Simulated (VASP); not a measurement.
Crystal: LuAs.

```
CELL_PARAMETERS angstrom
0.00000 2.83819 2.83819
2.83819 0.00000 2.83819
2.83819 2.83819 0.00000
ATOMIC_POSITIONS crystal
Lu 0.50000 0.50000 0.50000
As 0.00000 0.00000 0.00000
```

The cell is a database's computed one.

```yaml
Program: VASP 6.6.1
Task: relaxation of cell and atoms
Functional: vdW-DF-cx
Potentials_or_basis: VASP PAW PBE potentials, release 64 (Lu, As)
Cutoff: 600 eV
k_mesh: 8 × 8 × 8
Occupations: fermi-dirac, width 0.05 eV
Spin: no spin polarisation
```

At the start: pressure -1.8 GPa; volume 22.86 Å³/atom.

Task: Where does the relaxation end?

Result: Over 4 steps the energy falls by 3.1 meV/atom and the volume is 22.37 Å³/atom (-2.1 %); space group Fm-3m (No. 225, to 0.05 Å).

The path:
```
step  energy change (eV)  largest force (eV/Å)  pressure (GPa)  volume (Å³)
   1              0.0000                0.0000           -1.84        45.73
   2             -0.0033                0.0000            1.36        44.01
   3             -0.0062                0.0000            0.11        44.69
   4             -0.0061                0.0000           -0.06        44.74
```

Final structure:
```yaml
crystal:
  lattice:
    - [0.00000, 2.81774, 2.81774]
    - [2.81774, 0.00000, 2.81774]
    - [2.81774, 2.81774, 0.00000]
  atoms:
    - { symbol: Lu, position: [0.50000, 0.50000, 0.50000] }
    - { symbol: As, position: [0.00000, 0.00000, 0.00000] }
```

Caveat: the PAW data sets were made with another functional, which shifts forces and pressure a little.

Time and hardware: the vdW-DF-cx cell relaxation behind this (2 atoms in its input) took 2.3 min (wall time) on one MPI rank of AMD EPYC 9R45 (Zen 5). Launch command: `mpirun -np 1 vasp_std > vasp.out`. The host was shared with other jobs.
